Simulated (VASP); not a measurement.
A run of VASP 6.6.1:

The input INCAR:

```
SYSTEM = LaOF
PREC = Accurate ; ENCUT = 520
EDIFF = 1E-7 ; ISMEAR = -1
SIGMA = 0.05 ; LREAL = .False.
LASPH = .True. ; NELM = 100
ALGO = Normal ; ISIF = 2
LWAVE = .False. ; LCHARG = .True.
GGA = PE ; LELF = .True.
LVHAR = .True. ; NBANDS = 33
```

Contents of KPOINTS:

```
regular mesh
0
Gamma
  7 7 5
  0 0 0
```

File POSCAR:

```
LaOF
1.0
    4.0910000000      0.0000000000      0.0000000000
    0.0000000000      4.0910000000      0.0000000000
    0.0000000000      0.0000000000      5.8520000000
La F O
2 2 2
Direct
    0.5000000000      0.0000000000      0.2220000000
    0.0000000000      0.5000000000      0.7780000000
    0.5000000000      0.5000000000      0.0000000000
    0.0000000000      0.0000000000      0.0000000000
    0.5000000000      0.5000000000      0.5000000000
    0.0000000000      0.0000000000      0.5000000000
```

Potentials or basis: VASP PAW PBE potentials, release 64 (La, F, O).

Launch:

```sh
$ cat potpaw_PBE.64/La/POTCAR potpaw_PBE.64/F/POTCAR potpaw_PBE.64/O/POTCAR > POTCAR
$ mpirun -np 1 vasp_std > vasp.out
```

Hardware: 1 thread of Intel(R) Xeon(R) 6975P-C (Granite Rapids) (shared host).

Task: Estimate the wall time of this run.

Result: Run time: 79 s on 1 thread of Intel(R) Xeon(R) 6975P-C (Granite Rapids), with other jobs on the host, peak memory 0.26 GiB. Counts: scf iterations 18, k points 30.
